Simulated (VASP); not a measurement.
# ScPd (Pm-3m) in VASP: notebook

ScPd is run at these levels: r2SCAN; tasks: single point.

All numbers are computed with VASP 6.6.1; they aren't measurements. Logs are shortened: lines on timing, memory, paths and dates and some standing lists are left out, and cuts for length are marked.

### Step 1. The cell of the first run

It takes space group Pm-3m (No. 221, cubic). Conventional cell: a = 3.231 Å, b = 3.231 Å, c = 3.231 Å, α = 90.00°, β = 90.00°, γ = 90.00°. Within 3.7 Å of Sc (site symmetry m-3m) lie 8 Pd at 2.80 Å and 6 Sc at 3.23 Å. Pd (site symmetry m-3m) has 8 Sc at 2.80 Å and 6 Pd at 3.23 Å within 3.7 Å.

### Step 2. Single point, r2SCAN

Input file POSCAR:

```
ScPd
1.0
    3.2306780100      0.0000000000      0.0000000000
    0.0000000000      3.2306780100      0.0000000000
    0.0000000000      0.0000000000      3.2306780100
Sc Pd
1 1
Direct
    0.5000000000      0.5000000000      0.5000000000
    0.0000000000      0.0000000000      0.0000000000
```

Input file INCAR.step1:

```
SYSTEM = ScPd
  ALGO = Normal
  EDIFF = 1E-4
  ENCUT = 520
  GGA = PE
  ISMEAR = -1
  LASPH = .TRUE.
  LCHARG = .FALSE.
  LREAL = .FALSE.
  LWAVE = .TRUE.
  NBANDS = 18
  NELM = 60
  PREC = Accurate
  SIGMA = 0.1
```

Input file INCAR.step2:

```
SYSTEM = ScPd
  ALGO = Normal
  EDIFF = 1E-6
  ENCUT = 520
  ISIF = 2
  ISMEAR = -1
  ISTART = 1
  LASPH = .TRUE.
  LCHARG = .FALSE.
  LMIXTAU = .TRUE.
  LREAL = .FALSE.
  LWAVE = .FALSE.
  METAGGA = R2SCAN
  NBANDS = 18
  NELM = 60
  PREC = Accurate
  SIGMA = 0.1
```

Input file KPOINTS:

```
k-points
0
G
  10 10 10
  0 0 0
```

Potentials or basis: VASP PAW PBE potentials, release 64 (Sc_sv, Pd).

The run is started by

```sh
cat potpaw_PBE.64/Sc_sv/POTCAR potpaw_PBE.64/Pd/POTCAR > POTCAR
cp INCAR.step1 INCAR
mpirun -np 1 vasp_std > vasp.out
cp INCAR.step2 INCAR
mpirun -np 1 vasp_std > vasp.out
```

OUTCAR:

```text
SYSTEM = ScPd
   EDIFF = 1E-6
   ENCUT = 520
   ISIF = 2
   ISMEAR = -1
   ISTART = 1
   LASPH = .TRUE.
   LREAL = .FALSE.
   METAGGA = R2SCAN
   NELM = 60
   PREC = Accurate

 ion  position               nearest neighbor table
   1  0.500  0.500  0.500-   2 2.80   2 2.80   2 2.80   2 2.80   2 2.80   2 2.80   2 2.80   2 2.80

   2  0.000  0.000  0.000-   1 2.80   1 2.80   1 2.80   1 2.80   1 2.80   1 2.80   1 2.80   1 2.80

  LATTYP: Found a simple cubic cell.
 ALAT       =     3.2306780100

  Lattice vectors:

 A1 = (   3.2306780100,   0.0000000000,   0.0000000000)
 A2 = (   0.0000000000,   3.2306780100,   0.0000000000)
 A3 = (   0.0000000000,   0.0000000000,   3.2306780100)

Analysis of symmetry for initial positions (statically):
=====================================================================
 Subroutine PRICEL returns:
 Original cell was already a primitive cell.

 Routine SETGRP: Setting up the symmetry group for a
 simple cubic supercell.

 Subroutine GETGRP returns: Found 48 space group operations
 (whereof 48 operations were pure point group operations)
 out of a pool of 48 trial point group operations.

The static configuration has the point symmetry O_h .

Analysis of symmetry for dynamics (positions and initial velocities):
=====================================================================
 Subroutine PRICEL returns:
 Original cell was already a primitive cell.

 Routine SETGRP: Setting up the symmetry group for a
 simple cubic supercell.

 Subroutine GETGRP returns: Found 48 space group operations
 (whereof 48 operations were pure point group operations)
 out of a pool of 48 trial point group operations.

The dynamic configuration has the point symmetry O_h .

 Subroutine INISYM returns: Found 48 space group operations
 (whereof 48 operations are pure point group operations),
 and found     1 'primitive' translations

----------------------------------------------------------------------------------------

                                     Primitive cell

  volume of cell :      33.7195

  direct lattice vectors                    reciprocal lattice vectors
     3.230678010  0.000000000  0.000000000     0.309532549  0.000000000  0.000000000
     0.000000000  3.230678010  0.000000000     0.000000000  0.309532549  0.000000000
     0.000000000  0.000000000  3.230678010     0.000000000  0.000000000  0.309532549

  length of vectors
     3.230678010  3.230678010  3.230678010     0.309532549  0.309532549  0.309532549

  position of ions in fractional coordinates (direct lattice)
     0.500000000  0.500000000  0.500000000
     0.000000000  0.000000000  0.000000000

  ion indices of the primitive-cell ions
   primitive index   ion index
                 1           1
                 2           2

----------------------------------------------------------------------------------------

 KPOINTS: k-points

Automatic generation of k-mesh.
 Grid dimensions read from file:
 generate k-points for:   10   10   10

 Generating k-lattice:

  Cartesian coordinates                     Fractional coordinates (reciprocal lattice)
     0.030953255  0.000000000  0.000000000     0.100000000  0.000000000  0.000000000
     0.000000000  0.030953255  0.000000000     0.000000000  0.100000000  0.000000000
     0.000000000  0.000000000  0.030953255     0.000000000  0.000000000  0.100000000

  Length of vectors
     0.030953255  0.030953255  0.030953255

  Shift w.r.t. Gamma in fractional coordinates (k-lattice)
     0.000000000  0.000000000  0.000000000

 Subroutine IBZKPT returns following result:
 ===========================================

 Found     56 irreducible k-points:

 Following reciprocal coordinates:
            Coordinates               Weight
  0.000000  0.000000  0.000000      1.000000
  0.100000  0.000000  0.000000      6.000000
  0.200000  0.000000  0.000000      6.000000
  0.300000  0.000000  0.000000      6.000000
  0.400000  0.000000  0.000000      6.000000
  0.500000  0.000000  0.000000      3.000000
[... 16 lines left out ...]
  0.200000  0.100000  0.100000     24.000000
  0.300000  0.100000  0.100000     24.000000
 [... further k-points ...]
   k-points           NKPTS =     56   k-points in BZ     NKDIM =     56   number of bands    NBANDS=     18
   number of dos      NEDOS =    301   number of ions     NIONS =      2
   total plane-waves  NPLWV =  13824
   dimension x,y,z NGX =    24 NGY =   24 NGZ =   24
   dimension x,y,z NGXF=    48 NGYF=   48 NGZF=   48
   ions per type =               1   1
   NGX,Y,Z   is equivalent  to a cutoff of  12.35, 12.35, 12.35 a.u.
   NGXF,Y,Z  is equivalent  to a cutoff of  24.70, 24.70, 24.70 a.u.
 SYSTEM =  ScPd
   PREC   = accura    normal or accurate (medium, high low for compatibility)
   ISTART =      1    job   : 0-new  1-cont  2-samecut
   ICHARG =      0    charge: 1-file 2-atom 10-const
   ISPIN  =      1    spin polarized calculation?
   LNONCOLLINEAR =      F non collinear calculations
   LSORBIT =      F    spin-orbit coupling
   LASPH  =      T    aspherical Exc in radial PAW
   ENCUT  =  520.0 eV  38.22 Ry    6.18 a.u.   6.01  6.01  6.01*2*pi/ulx,y,z
   NELM   =     60;   NELMIN=  2; NELMDL=  0     # of ELM steps
   EDIFF  = 0.1E-05   stopping-criterion for ELM
   LREAL  =      F    real-space projection
   EDIFFG = 0.1E-04   stopping-criterion for IOM
   NSW    =      0    number of steps for IOM
   IBRION =     -1    ionic relax: 0-MD 1-quasi-New 2-CG
   NFREE  =      0    steps in history (QN), initial steepest desc. (CG)
   ISIF   =      2    stress and relaxation
   ISYM   =      2    0-nonsym 1-usesym 2-fastsym
   POTIM  = 0.5000    time-step for ionic-motion
   TEBEG  =    0.0;   TEEND  =   0.0 temperature during run
   PSTRESS=    0.0 pullay stress
   NELECT =      21.0000    total number of electrons
   NUPDOWN=      -1.0000    fix difference up-down
   EMIN   =  10.00;   EMAX   =-10.00  energy-range for DOS
   EFERMI =   0.00;   METHOD = LEGACY
   ISMEAR =    -1;   SIGMA  =   0.10  broadening in eV -4-tet -1-fermi 0-gaus
   EFERMI_NEDOS =   21; number of points for ismear=-14 and -15
   IALGO  =     38    algorithm
   IMIX   =      4    mixing-type and parameters
     AMIX     =   0.40;   BMIX     =  1.00
     AMIX_MAG =   1.60;   BMIX_MAG =  1.00
  volume/ion in A,a.u.               =      16.86       113.78
  Fermi-wavevector in a.u.,A,eV,Ry     =   1.398044  2.641921 26.592964  1.954528
  Thomas-Fermi vector in A             =   2.521241
   LORBIT       =      0    0 simple, 1 ext, 2 COOP (PROOUT), +10 PAW based schemes
   METAGGA = R2SCAN    functional components
   LHFCALC =     F    Hartree Fock is set to
   AEXX    =    0.0000 exact exchange contribution
   IVDW    =     0    specifies the selected vdW correction
   LEPSILON=     F    determine dielectric tensor
   LRPA    =     F    only Hartree local field effects (RPA)
 non-spin polarized calculation
  energy-cutoff  :      520.00
  volume of cell :       33.72
 maximum number of plane-waves:       934
   NGX = 13   NGY = 13   NGZ = 13

 number of electron      20.9999996 magnetization

 Free energy of the ion-electron system (eV)
  ---------------------------------------------------
  ext. energy  EPLUGINS =         0.00000000
  ---------------------------------------------------
  free energy    TOTEN  =       -36.11557300 eV

  energy without entropy =      -36.06187422  energy(sigma->0) =      -36.08872361

 E-fermi :   8.0727     XC(G=0): -12.9016

 val. band max:        8.0521333859   @ k =   0.4000   0.4000   0.3000
 cond. band min:       8.0795973750   @ k =   0.4000   0.3000   0.3000
 fundamental gap:      0.0274639891
 Fermi energy:         8.0726848129

 k-point     1 :       0.0000    0.0000    0.0000
  band No.  band energies     occupation
      1     -43.8810      2.00000
      2     -21.4357      2.00000
      3     -21.4357      2.00000
      4     -21.4357      2.00000
      5       0.6515      2.00000
      6       2.7393      2.00000
[... 10 lines left out ...]
     17      16.2780      0.00000
     18      16.2780      0.00000

 k-point     2 :       0.1000    0.0000    0.0000
  band No.  band energies     occupation
      1     -43.8786      2.00000
      2     -21.4616      2.00000
      3     -21.4343      2.00000
      4     -21.4343      2.00000
      5       0.8397      2.00000
      6       2.8015      2.00000
[... 10 lines left out ...]
     17      16.8185      0.00000
     18      16.8185      0.00000

 k-point     3 :       0.2000    0.0000    0.0000
  band No.  band energies     occupation
      1     -43.8722      2.00000
      2     -21.5288      2.00000
      3     -21.4304      2.00000
      4     -21.4304      2.00000
      5       1.3736      2.00000
      6       2.9741      2.00000
[... 10 lines left out ...]
     17      18.1285      0.00000
     18      18.1285      0.00000

 k-point     4 :       0.3000    0.0000    0.0000
  band No.  band energies     occupation
      1     -43.8642      2.00000
      2     -21.6108      2.00000
      3     -21.4255      2.00000
      4     -21.4255      2.00000
      5       2.1325      2.00000
      6       3.2114      2.00000
[... 375 lines left out ...]
      4     -21.4554      2.00000
      5       1.2006      2.00000
      6       2.9881      2.00000
[... 10 lines left out ...]
     17      16.3364      0.00000
     18      16.7413      0.00000

 k-point    23 :       0.2000    0.1000    0.1000
  band No.  band energies     occupation
      1     -43.8676      2.00000
      2     -21.5241      2.00000
      3     -21.4542      2.00000
      4     -21.4514      2.00000
      5       1.7000      2.00000
      6       3.1379      2.00000
[... 10 lines left out ...]
     17      17.5329      0.00000
     18      17.5507      0.00000

 k-point    24 :       0.3000    0.1000    0.1000
  band No.  band energies     occupation
      1     -43.8598      2.00000
      2     -21.6040      2.00000
      3     -21.4473      2.00000
      4     -21.4465      2.00000
      5       2.3855      2.00000
      6       3.3427      2.00000
[... 10 lines left out ...]
     17      18.7515      0.00000
     18      18.9817      0.00000

 [... further k-points ...]

------------------------ aborting loop because EDIFF is reached ----------------------------------------

  FORCE on cell =-STRESS in cart. coord.  units (eV):
  Direction    XX          YY          ZZ          XY          YZ          ZX
  --------------------------------------------------------------------------------------
  -------------------------------------------------------------------------------------
  Total        1.8810795      1.8810795      1.8810795      0.0000000     -0.0000000      0.0000000
  in kB       89.3792487     89.3792487     89.3792487      0.0000000     -0.0000000      0.0000000
  external PRESSURE =      89.3792487 kB  Pullay stress =       0.0000000 kB

 VOLUME and BASIS-vectors are now :
 -----------------------------------------------------------------------------
  energy-cutoff  :      520.00
  volume of cell :       33.72
      direct lattice vectors                 reciprocal lattice vectors
     3.230678010  0.000000000  0.000000000     0.309532549  0.000000000  0.000000000
     0.000000000  3.230678010  0.000000000     0.000000000  0.309532549  0.000000000
     0.000000000  0.000000000  3.230678010     0.000000000  0.000000000  0.309532549

 POSITION                                       TOTAL-FORCE (eV/Angst)
 -----------------------------------------------------------------------------------
      1.61534      1.61534      1.61534         0.000000      0.000000      0.000000
      0.00000      0.00000      0.00000         0.000000      0.000000      0.000000
 -----------------------------------------------------------------------------------
    total drift:                                0.000000      0.000000     -0.000000

  FREE ENERGIE OF THE ION-ELECTRON SYSTEM (eV)
  ---------------------------------------------------
  free  energy   TOTEN  =       -36.1155730049 eV

  energy  without entropy=      -36.0618742197  energy(sigma->0) =      -36.08872361
```

Wall time 34 s (1 thread of Intel Xeon 6975P-C (Granite Rapids), shared host); peak memory 0.16 GiB.

Results:

| Quantity | Value |
| --- | --- |
| Free energy | -36.1156 eV |
| Pressure | 8.9 GPa |
| Band gap on the k mesh | zero (an odd number of electrons rules out a gap without spin polarisation) |

Caveat: the cell stands under pressure; the PAW data sets were made with another functional, which shifts forces and pressure a little.

(Part 1 of 3 ends here.)
